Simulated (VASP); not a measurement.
# ZnPt3 (P4/mmm) in VASP: further runs, part 2 of 2

VASP 6.6.1. The steps go on from the part before.

### Step 3. Single point, PBEsol (15.32 Å³/atom)

INCAR reads:

```
PREC = Accurate ; ENCUT = 520
EDIFF = 1E-6 ; ISMEAR = 0
SIGMA = 0.15 ; LREAL = F
LASPH = T ; NELM = 60
ALGO = Fast ; ISIF = 2
LWAVE = F ; LCHARG = T
GGA = PS ; LELF = T
LVHAR = T ; NBANDS = 29
```

KPOINTS reads:

```
Automatic mesh
0
Gamma
  12 12 12
```

POSCAR reads:

```
ZnPt3
1.0
    3.9073571463      0.0000000000      0.0000000000
    0.0000000000      3.9073571463      0.0000000000
    0.0000000000      0.0000000000      4.0132465250
Zn Pt
1 3
Direct
    0.0000000000      0.0000000000      0.0000000000
    0.0000000000      0.5000000000      0.5000000000
    0.5000000000      0.0000000000      0.5000000000
    0.5000000000      0.5000000000      0.0000000000
```

Potentials or basis: VASP PAW PBE potentials, release 64 (Zn, Pt).

Launch:

```bash
cat potpaw_PBE.64/Zn/POTCAR potpaw_PBE.64/Pt/POTCAR > POTCAR
mpirun -np 1 vasp_std > vasp.out
```

OUTCAR:

```text
PREC = Accurate
   ENCUT = 520
   EDIFF = 1E-6
   ISMEAR = 0
   LREAL = F
   LASPH = T
   NELM = 60
   ISIF = 2
   GGA = PS

 ion  position               nearest neighbor table
   1  0.000  0.000  0.000-   4 2.76   4 2.76   4 2.76   4 2.76   3 2.80   2 2.80   3 2.80   2 2.80
                             3 2.80   2 2.80   3 2.80   2 2.80
   2  0.000  0.500  0.500-   3 2.76   3 2.76   3 2.76   3 2.76   4 2.80   1 2.80   1 2.80   1 2.80
                             4 2.80   4 2.80   4 2.80   1 2.80
   3  0.500  0.000  0.500-   2 2.76   2 2.76   2 2.76   2 2.76   4 2.80   1 2.80   4 2.80   4 2.80
                             1 2.80   4 2.80   1 2.80   1 2.80
   4  0.500  0.500  0.000-   1 2.76   1 2.76   1 2.76   1 2.76   3 2.80   2 2.80   3 2.80   3 2.80
                             3 2.80   2 2.80   2 2.80   2 2.80

  LATTYP: Found a simple tetragonal cell.
 ALAT       =     3.9073571463
 C/A-ratio  =     1.0271000000

  Lattice vectors:

 A1 = (   3.9073571463,   0.0000000000,   0.0000000000)
 A2 = (   0.0000000000,   3.9073571463,   0.0000000000)
 A3 = (   0.0000000000,   0.0000000000,   4.0132465250)

Analysis of symmetry for initial positions (statically):
=====================================================================
 Subroutine PRICEL returns:
 Original cell was already a primitive cell.

 Routine SETGRP: Setting up the symmetry group for a
 simple tetragonal supercell.

 Subroutine GETGRP returns: Found 16 space group operations
 (whereof 16 operations were pure point group operations)
 out of a pool of 16 trial point group operations.

The static configuration has the point symmetry D_4h.

Analysis of symmetry for dynamics (positions and initial velocities):
=====================================================================
 Subroutine PRICEL returns:
 Original cell was already a primitive cell.

 Routine SETGRP: Setting up the symmetry group for a
 simple tetragonal supercell.

 Subroutine GETGRP returns: Found 16 space group operations
 (whereof 16 operations were pure point group operations)
 out of a pool of 16 trial point group operations.

The dynamic configuration has the point symmetry D_4h.

 Subroutine INISYM returns: Found 16 space group operations
 (whereof 16 operations are pure point group operations),
 and found     1 'primitive' translations

----------------------------------------------------------------------------------------

                                     Primitive cell

  volume of cell :      61.2720

  direct lattice vectors                    reciprocal lattice vectors
     3.907357146  0.000000000  0.000000000     0.255927463  0.000000000  0.000000000
     0.000000000  3.907357146  0.000000000     0.000000000  0.255927463  0.000000000
     0.000000000  0.000000000  4.013246525     0.000000000  0.000000000  0.249174825

  length of vectors
     3.907357146  3.907357146  4.013246525     0.255927463  0.255927463  0.249174825

  position of ions in fractional coordinates (direct lattice)
     0.000000000  0.000000000  0.000000000
     0.000000000  0.500000000  0.500000000
     0.500000000  0.000000000  0.500000000
     0.500000000  0.500000000  0.000000000

[... 30 lines left out ...]

 Found    196 irreducible k-points:

 Following reciprocal coordinates:
            Coordinates               Weight
  0.000000  0.000000  0.000000      1.000000
  0.083333  0.000000  0.000000      4.000000
  0.166667  0.000000  0.000000      4.000000
  0.250000  0.000000  0.000000      4.000000
  0.333333  0.000000  0.000000      4.000000
  0.416667  0.000000  0.000000      4.000000
[... 16 lines left out ...]
  0.333333  0.333333  0.000000      4.000000
  0.416667  0.333333  0.000000      8.000000
 [... further k-points ...]
   k-points           NKPTS =    196   k-points in BZ     NKDIM =    196   number of bands    NBANDS=     29
   number of dos      NEDOS =    301   number of ions     NIONS =      4
   total plane-waves  NPLWV =  27000
   dimension x,y,z NGX =    30 NGY =   30 NGZ =   30
   dimension x,y,z NGXF=    60 NGYF=   60 NGZF=   60
   ions per type =               1   3
   NGX,Y,Z   is equivalent  to a cutoff of  12.76, 12.76, 12.43 a.u.
   NGXF,Y,Z  is equivalent  to a cutoff of  25.53, 25.53, 24.85 a.u.
 SYSTEM =  unknown system
   PREC   = accura    normal or accurate (medium, high low for compatibility)
   ISTART =      0    job   : 0-new  1-cont  2-samecut
   ICHARG =      2    charge: 1-file 2-atom 10-const
   ISPIN  =      1    spin polarized calculation?
   LNONCOLLINEAR =      F non collinear calculations
   LSORBIT =      F    spin-orbit coupling
   LASPH  =      T    aspherical Exc in radial PAW
   ENCUT  =  520.0 eV  38.22 Ry    6.18 a.u.   7.27  7.27  7.46*2*pi/ulx,y,z
   NELM   =     60;   NELMIN=  2; NELMDL= -5     # of ELM steps
   EDIFF  = 0.1E-05   stopping-criterion for ELM
   LREAL  =      F    real-space projection
   EDIFFG = 0.1E-04   stopping-criterion for IOM
   NSW    =      0    number of steps for IOM
   IBRION =     -1    ionic relax: 0-MD 1-quasi-New 2-CG
   NFREE  =      0    steps in history (QN), initial steepest desc. (CG)
   ISIF   =      2    stress and relaxation
   ISYM   =      2    0-nonsym 1-usesym 2-fastsym
   POTIM  = 0.5000    time-step for ionic-motion
   TEBEG  =    0.0;   TEEND  =   0.0 temperature during run
   PSTRESS=    0.0 pullay stress
   NELECT =      42.0000    total number of electrons
   NUPDOWN=      -1.0000    fix difference up-down
   EMIN   =  10.00;   EMAX   =-10.00  energy-range for DOS
   EFERMI =   0.00;   METHOD = LEGACY
   ISMEAR =     0;   SIGMA  =   0.15  broadening in eV -4-tet -1-fermi 0-gaus
   EFERMI_NEDOS =   21; number of points for ismear=-14 and -15
   IALGO  =     68    algorithm
   IMIX   =      4    mixing-type and parameters
     AMIX     =   0.40;   BMIX     =  1.00
     AMIX_MAG =   1.60;   BMIX_MAG =  1.00
  volume/ion in A,a.u.               =      15.32       103.37
  Fermi-wavevector in a.u.,A,eV,Ry     =   1.443457  2.727739 28.348673  2.083569
  Thomas-Fermi vector in A             =   2.561863
   LORBIT       =      0    0 simple, 1 ext, 2 COOP (PROOUT), +10 PAW based schemes
   GGA     = PS    functional components
   LHFCALC =     F    Hartree Fock is set to
   AEXX    =    0.0000 exact exchange contribution
   IVDW    =     0    specifies the selected vdW correction
   LEPSILON=     F    determine dielectric tensor
   LRPA    =     F    only Hartree local field effects (RPA)
 non-spin polarized calculation
 RMM-DIIS sequential band-by-band and
 Gauss-broadening in eV      SIGMA  =   0.15
  energy-cutoff  :      520.00
  volume of cell :       61.27
 maximum number of plane-waves:      1670
 NGX is ok and might be reduce to    30
   NGX = 15   NGY = 15   NGZ = 15

 number of electron      42.0000000 magnetization

 Free energy of the ion-electron system (eV)
  ---------------------------------------------------
  ext. energy  EPLUGINS =         0.00000000
  ---------------------------------------------------
  free energy    TOTEN  =       -23.65522646 eV

  energy without entropy =      -23.61232672  energy(sigma->0) =      -23.63377659

 E-fermi :   8.4450     XC(G=0): -13.0808

 val. band max:        8.4426115657   @ k =   0.5000   0.3333   0.2500
 cond. band min:       8.4470522816   @ k =   0.2500   0.0000   0.3333
 fundamental gap:      0.0044407159
 Fermi energy:         8.4449731073

 k-point     1 :       0.0000    0.0000    0.0000
  band No.  band energies     occupation
      1      -1.3668      2.00000
      2       1.2628      2.00000
      3       1.2667      2.00000
      4       1.4769      2.00000
      5       1.4901      2.00000
      6       1.4901      2.00000
[... 757 lines left out ...]
     28      18.2136      0.00000
     29      18.7590      0.00000

 [... further k-points ...]

------------------------ aborting loop because EDIFF is reached ----------------------------------------

  FORCE on cell =-STRESS in cart. coord.  units (eV):
  Direction    XX          YY          ZZ          XY          YZ          ZX
  --------------------------------------------------------------------------------------
  -------------------------------------------------------------------------------------
  Total       -3.9047161     -3.9047161     -4.8317751      0.0000000      0.0000000      0.0000000
  in kB     -102.1028795   -102.1028795   -126.3441794      0.0000000      0.0000000      0.0000000
  external PRESSURE =    -110.1833128 kB  Pullay stress =       0.0000000 kB

 VOLUME and BASIS-vectors are now :
 -----------------------------------------------------------------------------
  energy-cutoff  :      520.00
  volume of cell :       61.27
      direct lattice vectors                 reciprocal lattice vectors
     3.907357146  0.000000000  0.000000000     0.255927463  0.000000000  0.000000000
     0.000000000  3.907357146  0.000000000     0.000000000  0.255927463  0.000000000
     0.000000000  0.000000000  4.013246525     0.000000000  0.000000000  0.249174825

 POSITION                                       TOTAL-FORCE (eV/Angst)
 -----------------------------------------------------------------------------------
      0.00000      0.00000      0.00000         0.000000      0.000000      0.000000
      0.00000      1.95368      2.00662         0.000000      0.000000      0.000000
      1.95368      0.00000      2.00662         0.000000      0.000000      0.000000
      1.95368      1.95368      0.00000         0.000000      0.000000      0.000000
 -----------------------------------------------------------------------------------
    total drift:                                0.000000      0.000000     -0.000000

  FREE ENERGIE OF THE ION-ELECTRON SYSTEM (eV)
  ---------------------------------------------------
  free  energy   TOTEN  =       -23.6552264600 eV

  energy  without entropy=      -23.6123267200  energy(sigma->0) =      -23.63377659
```

Wall time 2.6 min (1 thread of Intel Xeon 6975P-C (Granite Rapids), shared host); peak memory 0.4 GiB.

Results:

```yaml
Free_energy: -23.6552 eV
Pressure: -11.0 GPa
Band_gap_on_the_k_mesh: zero (bands 21 and 22 overlap by 1.28 eV)
```

Caveat: the cell stands under tension; the PAW data sets were made with another functional, which shifts forces and pressure a little; spin-orbit coupling is left out, which moves the levels of the heavy elements.
